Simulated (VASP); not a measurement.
**VASP 6.6.1 run: SrO**

INCAR

```
NBANDS = 15
EDIFF = 1E-7
GGA = QQ
LREAL = .FALSE.
NSW = 0
IBRION = -1
ENCUT = 520
PREC = Accurate
ISMEAR = -1
NELM = 88
LASPH = .TRUE.
SIGMA = 0.02
ISIF = 2
LWAVE = .FALSE.
LCHARG = .FALSE.
```

KPOINTS

```
KPOINTS created by Atomic Simulation Environment
0
Gamma
8 8 8
0 0 0
```

POSCAR

```
Sr O
 1.0000000000000000
     0.0000000000000000    2.4274210572000001    2.5798927167999999
     2.4274210572000001    0.0000000000000000    2.5798927167999999
     2.4274210572000001    2.4274210572000001    0.0000000000000000
 Sr  O
   1   1
Cartesian
  2.4274210572000001  2.4274210572000001  2.5798927167999999
  0.0000000000000000  0.0000000000000000  0.0000000000000000
```

The recommended PBE PAW datasets give the neutral cell 16 valence electrons.

Command

```
mpirun -np 1 vasp_std
```

Standard output (part)

```
POSCAR found type information on POSCAR SrO
 POSCAR found :  2 types and       2 ions
|     EEEEEEE  RRRRRR   RRRRRR   OOOOOOO  RRRRRR      ###     ###     ###     |
|     E        R     R  R     R  O     O  R     R     ###     ###     ###     |
|     E        R     R  R     R  O     O  R     R     ###     ###     ###     |
|     EEEEE    RRRRRR   RRRRRR   O     O  RRRRRR       #       #       #      |
|     E        R    R   R    R   O     O  R    R      ###     ###     ###     |
|     EEEEEEE  R     R  R     R  OOOOOOO  R     R     ###     ###     ###     |
|     Error: One of the selected functionals does not exist.                  |
|       ---->  I REFUSE TO CONTINUE WITH THIS SICK JOB ... BYE!!! <----       |
```

VASP stopped before the first electronic step.

Question: Find the fault in these files.

Answer: Unknown functional word. VASP stopped before the first electronic step.

Cost: the VASP run behind this (2 atoms in its input) lasted 0.8 s of wall time on one MPI rank of Intel Xeon Platinum 8488C. The host was shared with other jobs.
